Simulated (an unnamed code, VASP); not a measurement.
# Cross-check of GaN between VASP and the unnamed code

Aim: how closely do two programs agree when they are given the same cell, functional and k mesh? The cell comes out of the VASP series on this material, whose earlier steps may have relaxed, scaled or displaced it; both programs get it as it stands.

Program: the unnamed code. Level of theory: plane waves, with VASP 6.6.1 beside it; band structure at HSE06. Results are calculated unless marked as measured.

## 1. The starting structure

It takes space group Fm-3m (No. 225, cubic). Conventional cell: a = 4.270 Å, b = 4.270 Å, c = 4.270 Å, α = 90.00°, β = 90.00°, γ = 90.00°. Ga has 6 N at 2.14 Å nearest. Nearest to N lie 6 Ga at 2.14 Å. Farther neighbours and most contacts between anions are not listed.

## 2. The unnamed code: band structure, HSE06

The unnamed code runs on its default PAW (the set named soft_2) files.

The same path points are solved in both programs, so levels can be compared one by one.

input.yaml reads:

```yaml
crystal:
  lattice:
    - [0.0, 2.135235, 2.135235]
    - [2.135235, 0.0, 2.135235]
    - [2.135235, 2.135235, 0.0]
  atoms:
    - { symbol: Ga, position: [0.0, 0.0, 0.0] }
    - { symbol: "N", position: [0.5, 0.5, 0.5] }
hamiltonian:
  xc: { exchange: pbe, correlation: pbe, exx: { coeff: 0.25, omega: 0.2 } }
  pseudopotentials: { kind: paw }
kpoints:
  mp_grid: { grid: [6, 6, 6] }
  band_path:
    path:
      - [0.0, 0.0, 0.0]
      - [0.5, 0.0, 0.5]
      - [0.5, 0.21429, 0.71429]
      - [0.41071, 0.33929, 0.75]
      - [0.16071, 0.16071, 0.32143]
      - [0.21429, 0.21429, 0.21429]
      - [0.55357, 0.39286, 0.55357]
      - [0.58929, 0.25, 0.66071]
      - [0.5, 0.28571, 0.71429]
      - [0.5, 0.5, 0.5]
      - [0.375, 0.375, 0.75]
      - [0.5, 0.0, 0.5]
    npoints: 1
scf:
  occupations: { method: gaussian, width: 0.02 }
  n_extra_bands: 7
output:
  forces: true
  stress: true
  eigenvalues: true
```

The run is started by

```sh
> dft run input.yaml --threads 4 --pin off --max-ram 9216MiB --backend cpu --events-out ev --progress --plain --runs-dir out
```

Numbers of over 12 decimals in the logs are rounded to 6 here.

What it wrote:

```text
Warning: output.stress: scf.convergence.dr2_threshold = 1e-7 eV (the SCF's general default) is looser than the 2e-10 eV advised for a printed stress (1e-10 eV for each atom of the cell: 2). What an SCF threshold leaves in a stress goes as its square root, and in the free energy as the threshold itself, and one threshold admits the most on a small cell: [figures from the program's tests cut] Set scf.convergence.dr2_threshold to 2e-10 eV or tighter. The threshold is an SCF's pass mark: one that does not reach it within its budget of iterations ends unconverged, or closes short of it on a stop that the run arms, and scf.convergence.dr2_threshold's page says what that costs each kind of run
Warning: output.stress: scf.exx.energy_threshold = 1e-6 eV is looser than the 2e-8 eV advised for a stress under a hybrid functional (1e-8 eV for each atom of the cell: 2). Every SCF of the exchange loop can meet its threshold on dr2 while the loop round them stops early: no threshold on dr2 bounds what that leaves in the stress. Set scf.exx.energy_threshold to 2e-8 eV or tighter. The threshold is the loop's pass mark: a loop that does not reach it within its budget of cycles ends unconverged, and scf.exx.energy_threshold's page has the law
scf.n_extra_bands = 7 over 9 filled bands (N_el = 18.0): the run solves 16 bands
Engine: dft, x86_64-unknown-linux-gnu
Pseudopotentials: kind: paw
Pseudopotential: Ga, paw, valence charge 13, recommended cutoff 420 eV (normal), Ga.paw
Pseudopotential: N, paw, valence charge 5, recommended cutoff 420 eV (normal), N.paw
Functional definition: unnamed
  parameter a_1 = 0.25
  parameter omega_1 = 0.2/angstrom
  exchange = pbe_x + (-a_1)*pbe_x_sr(omega_1) + a_1*exact_x_sr(omega_1)
  correlation = pbe_c
Crystal: 2 atoms, lattice volume = 19.470 Å³
Basis set: ecut = 420 eV, 339 PW (Γ), exchange–correlation on 48×48×48 points (8 copies of the dense FFT grid, shifted against one another)
Bands: 16, of which v1, the nominal top of the filled ones, is band 9 counted from 1 (8 counted from 0)
Symmetry: 48 space group operations
Space group: Fm-3m (ITA 225), of the structure as read, at distance tolerance 2.7e-5 Å
k-points: 16 of 216
Non-local potential: Ga, projectors of the file, l = 0: 2, l = 1: 2, l = 2: 3, l = 3: 1
Non-local potential: N, projectors of the file, l = 0: 2, l = 1: 2, l = 2: 1
PAW form: soft (Blöchl's): semilocal exchange-correlation on the pseudo side does not see the compensation charge
PAW frozen core: Ga, regenerated for the run's functional, and the local potential with it (the file was generated under x = pbe(κ = 0.804, μ = 0.219515), c = pbe(β = 0.066725))
PAW frozen core: N, regenerated for the run's functional, and the local potential with it (the file was generated under x = pbe(κ = 0.804, μ = 0.219515), c = pbe(β = 0.066725))
PAW one-centre angular grid: Ga, 590 points (default); XC on 64 Gauss nodes
PAW one-centre angular grid: N, 110 points (default); XC on 64 Gauss nodes
Initial density: superposition of atomic densities (neutral atoms: chi_scale 0, normalization atom), corrected by the library's trained network
Initial wavefunctions: pseudopotential atomic-orbital guess
Functional: x = pbe(κ = 0.804, μ = 0.219515), c = pbe(β = 0.066725), warm-up for x = pbe(κ = 0.804, μ = 0.219515) + 0.25 (exact − pbe) at short range (hse, ω = 0.2 Å⁻¹), c = pbe(β = 0.066725)
SCF iter   1: F=—  HF=-4166.953613 eV  |F-HF|=—  |Δ(HF+E_count)|=         —  Δρ=3.07e-3  dr2=6.77e-4  ethr=1.77e-3  ⟨swp⟩=8.6  Hψ=1148  notcnv=0
preconditioner: auto → none  [insulator: Δε(μ)=0.405 eV  Ē_g=23.837 eV  σ=0.020 eV  W_gap=1.00  n_scr=8 (ndim 8)  ℏωp=35.7 eV  f_vac=0.000  D(μ)=0.00/eV (n_scr^D=0)]
SCF iter   2: F=—  HF=-4166.953688 eV  |F-HF|=—  |Δ(HF+E_count)|=   7.57e-5  Δρ=1.39e-3  dr2=1.42e-4  ethr=3.76e-6  ⟨swp⟩=4.1  Hψ=613  notcnv=0  defer=6
iter 3 solved again at ethr=5.59e-8 eV; its pass at ethr=7.88e-7 eV (dr2=1.01e-5 eV) is discarded
SCF iter   3: F=—  HF=-4166.953733 eV  |F-HF|=—  |Δ(HF+E_count)|=   4.45e-5  Δρ=3.94e-4  dr2=1.25e-5  ethr=5.59e-8  ⟨swp⟩=3.9  Hψ=959  notcnv=0
eigensolver tolerance schedule calibrated: the retry pair's looser diagonalisation under-reported the residual by θ = 0.20 (0.17/decade); ethr = c·dr2/N_el runs at the constant in force after the calibration composes with the one it found (an armed cap, an earlier calibration), c = 3.4e-2
SCF iter   4: F=-4166.953722 eV  HF=-4166.953722 eV  |F-HF|=2.27e-7  |Δ(HF+E_count)|=   1.06e-5  Δρ=2.83e-5  dr2=1.53e-7  ethr=2.35e-8  ⟨swp⟩=4.0  Hψ=619  notcnv=0
SCF 1 stopped early in 4 iterations: F = -4166.953722 eV  dr2 = 1.53e-7
  greatest PAW one-centre occupation: 0.997 electrons in one spin orbital (limit 2), on the Ga atom at site 0 (counted from 0), in its partial waves of l = 2
Initial density: handed on by an earlier stage of this run
Initial wavefunctions: those handed on with the density
Functional: x = pbe(κ = 0.804, μ = 0.219515) + 0.25 (exact − pbe) at short range (hse, ω = 0.2 Å⁻¹), c = pbe(β = 0.066725)
Exchange kernel: α = 0.2500, screened, ω = 0.2000 Å⁻¹, Wigner–Seitz truncation, v(0) = 1119.6850 eV·Å³, q-mesh 6×6×6, nearest image of the exchange supercell L = 18.12 Å, pair-density grid 12×12×12, without the augmentation charges, whose exchange is taken in its separable form by FFT convolution over the k-point mesh (sized by the pseudopotential files, 18×18×18 at the most), smooth part of the exact exchange by density-matrix convolution
Frozen-core exchange: fock
SCF iter   1: F=—  HF=-4167.429407 eV  |F-HF|=—  |Δ(HF+E_count)|=         —  Δρ=2.00e-2  dr2=2.74e-2  ethr=8.49e-9  ⟨swp⟩=7.1  Hψ=1414  notcnv=0
preconditioner: auto → none  [insulator: Δε(μ)=1.547 eV  Ē_g=27.256 eV  σ=0.020 eV  W_gap=1.00  n_scr=8 (ndim 8)  ℏωp=35.7 eV  f_vac=0.000  D(μ)=0.00/eV (n_scr^D=0)]
SCF iter   2: F=—  HF=-4167.416591 eV  |F-HF|=—  |Δ(HF+E_count)|=   1.28e-2  Δρ=5.67e-3  dr2=3.67e-3  ethr=8.49e-9  ⟨swp⟩=5.0  Hψ=1030  notcnv=0
SCF iter   3: F=—  HF=-4167.425649 eV  |F-HF|=—  |Δ(HF+E_count)|=   9.06e-3  Δρ=5.04e-3  dr2=1.70e-3  ethr=8.49e-9  ⟨swp⟩=5.0  Hψ=1010  notcnv=0
SCF iter   4: F=—  HF=-4167.425373 eV  |F-HF|=—  |Δ(HF+E_count)|=   2.76e-4  Δρ=1.64e-3  dr2=1.76e-4  ethr=8.49e-9  ⟨swp⟩=4.0  Hψ=809  notcnv=0
SCF iter   5: F=—  HF=-4167.425490 eV  |F-HF|=—  |Δ(HF+E_count)|=   1.17e-4  Δρ=4.89e-4  dr2=3.30e-5  ethr=8.49e-9  ⟨swp⟩=4.0  Hψ=720  notcnv=0
SCF iter   6: F=-4167.425476 eV  HF=-4167.425482 eV  |F-HF|=5.86e-6  |Δ(HF+E_count)|=   8.40e-6  Δρ=1.83e-4  dr2=8.74e-6  ethr=8.49e-9  ⟨swp⟩=4.0  Hψ=613  notcnv=0
SCF 2 stopped early in 6 iterations: F = -4167.425476 eV  dr2 = 8.74e-6
hybrid outer 1: dexx = +1.041e-2 eV, tail = 3.81e-5 eV
Exchange kernel: α = 0.2500, screened, ω = 0.2000 Å⁻¹, Wigner–Seitz truncation, v(0) = 1119.6850 eV·Å³, q-mesh 6×6×6, nearest image of the exchange supercell L = 18.12 Å, pair-density grid 12×12×12, without the augmentation charges, whose exchange is taken in its separable form by FFT convolution over the k-point mesh (sized by the pseudopotential files, 18×18×18 at the most), smooth part of the exact exchange by density-matrix convolution
Frozen-core exchange: fock
SCF iter   1: F=—  HF=-4167.425188 eV  |F-HF|=—  |Δ(HF+E_count)|=         —  Δρ=5.38e-5  dr2=5.94e-7  ethr=1.06e-6  ⟨swp⟩=2.8  Hψ=535  notcnv=0
preconditioner: auto → none  [insulator: Δε(μ)=1.634 eV  Ē_g=27.120 eV  σ=0.020 eV  W_gap=1.00  n_scr=8 (ndim 8)  ℏωp=35.7 eV  f_vac=0.000  D(μ)=0.00/eV (n_scr^D=0)]
SCF iter   2: F=—  HF=-4167.425189 eV  |F-HF|=—  |Δ(HF+E_count)|=   1.06e-6  Δρ=3.16e-5  dr2=1.38e-7  ethr=1.01e-9  ⟨swp⟩=4.1  Hψ=718  notcnv=0
SCF iter   3: F=-4167.425189 eV  HF=-4167.425189 eV  |F-HF|=7.43e-10  |Δ(HF+E_count)|=   4.66e-8  Δρ=7.84e-6  dr2=1.08e-8  ethr=2.23e-10  ⟨swp⟩=3.0  Hψ=547  notcnv=0
SCF 3 converged in 3 iterations: F = -4167.425189 eV  dr2 = 1.08e-8
  Residual-converged pass: ⟨swp⟩=2.8  Hψ=419  notcnv=0  max |occ|·‖R‖ = 2.3e-6 eV (tolerance 2.4e-6 eV)  dr2=1.08e-8  dr2_onsite=7.39e-10  max |Δocc| = 0.0e0
hybrid outer 2: dexx = +4.814e-7 eV, tail = 3.41e-8 eV, Δε = 4.42e-3 eV (about 1.62e-4 eV left of the loop's levels)
NSCF: frozen V_eff on 12 k-points
hybrid SCF converged: 2 outer / 9 inner (+4 warm-up), last move |dexx| = 4.81e-7 eV, tail = 3.41e-8 eV
Stability not checked: this state was not tested for a lower state beside it, because the functional holds exact exchange (a hybrid, or Hartree-Fock), whose exchange loop this test does not read (fock_operator; see scf.lower_state_search)
Free energy (F): -4167.425189 eV
Frozen-core exchange: fock
Harris-Foulkes:  -4167.425189 eV  (|F-HF|=7.43e-10)
Internal energy: -4167.425189 eV  (E = F + TS)
E sigma→0 (E₀):  -4167.425189 eV
Fermi energy:    12.709398 eV
--- Per-component energies (eV) ---
  E_band       = -3.542276
  E_kinetic    = 246.222451
  E_local      = -1695.259954  (includes V_loc(G=0)·N_el)
  E_nonlocal   = 477.554695
  E_hartree    = 796.812860
  E_xc         = -102.774631
  E_vxc        = -106.379289  (∫ρ·V_xc dr)
  E_exx        = -62.193705  (= α·E_x^exact, valence–valence)
  E_paw        = -2089.440979  (= ΣΔE_a)
  E_vpaw       = -394.918540  (= ΣTr[D̂ρ^β])
  E_aug_tail   = -0.000171  (compensation charges beyond the density's cutoff)
  E_ewald      = -1738.436881
  E_core_change = 0.091125  (= ΣΔE_core)
  E_smearing   = -0.000000  (= −TS)
  E_closure    = -0.000000  (closes the sum)
  Σ components = -4167.425189   (vs F -4167.425189, Δ=-9.09e-13)
--- Forces (eV/Å), atoms counted from 1 ---
  atom   1  Ga     0.00000000    -0.00000000     0.00000000
  atom   2  N      0.00000000    -0.00000000     0.00000000
  max |Σ_I F_I| component: 3.05e-29 eV/Å
--- Stress (GPa, compression-positive) ---
      -10.054388      -0.000000      -0.000000
       -0.000000     -10.054388      -0.000000
        0.000000       0.000000     -10.054388
  P = ⅓ Tr σ = -10.0544 GPa (-100.544 kbar)
--- Band table (eV; the first three rows and the last of 16) ---
  k-point 0: bands = [... 5 lower, -4.5233, 11.3956, 11.3956, 11.3956, 15.0381, 27.7521, 27.7521, 27.7521, ... 3 higher]
  k-point 1: bands = [... 5 lower, -4.5031, 8.7172, 11.4393, 11.4393, 17.0258, 24.0380, 26.0322, 26.0322, ... 3 higher]
  k-point 2: bands = [... 5 lower, -4.4146, 5.0373, 11.5743, 11.5743, 17.9815, 22.7653, 23.3522, 23.3522, ... 3 higher]
  k-point 15: bands = [... 5 lower, -1.0239, 5.2937, 7.3730, 7.4529, 16.7677, 22.4167, 24.6929, 24.6982, ... 3 higher]
```

The job ended after 14 s (4 threads of Intel Xeon Platinum 8375C at 2.90GHz (Ice Lake), shared host; peak memory 0.83 GiB).

[end of part 1 of 2]

[Lines on the potential files, build, host, timing and source positions are cut from VASP's logs without a mark.]

[Logs are printed without paths, hosts, clocks, repeated set-up lines and the standing remarks that a program may print on its own settings, such as how far it seeks lower states.]

[Hosts, paths, dates, database ids (printed as entryN), source tags and the programs' standing remarks are cut or masked in the printed files.]
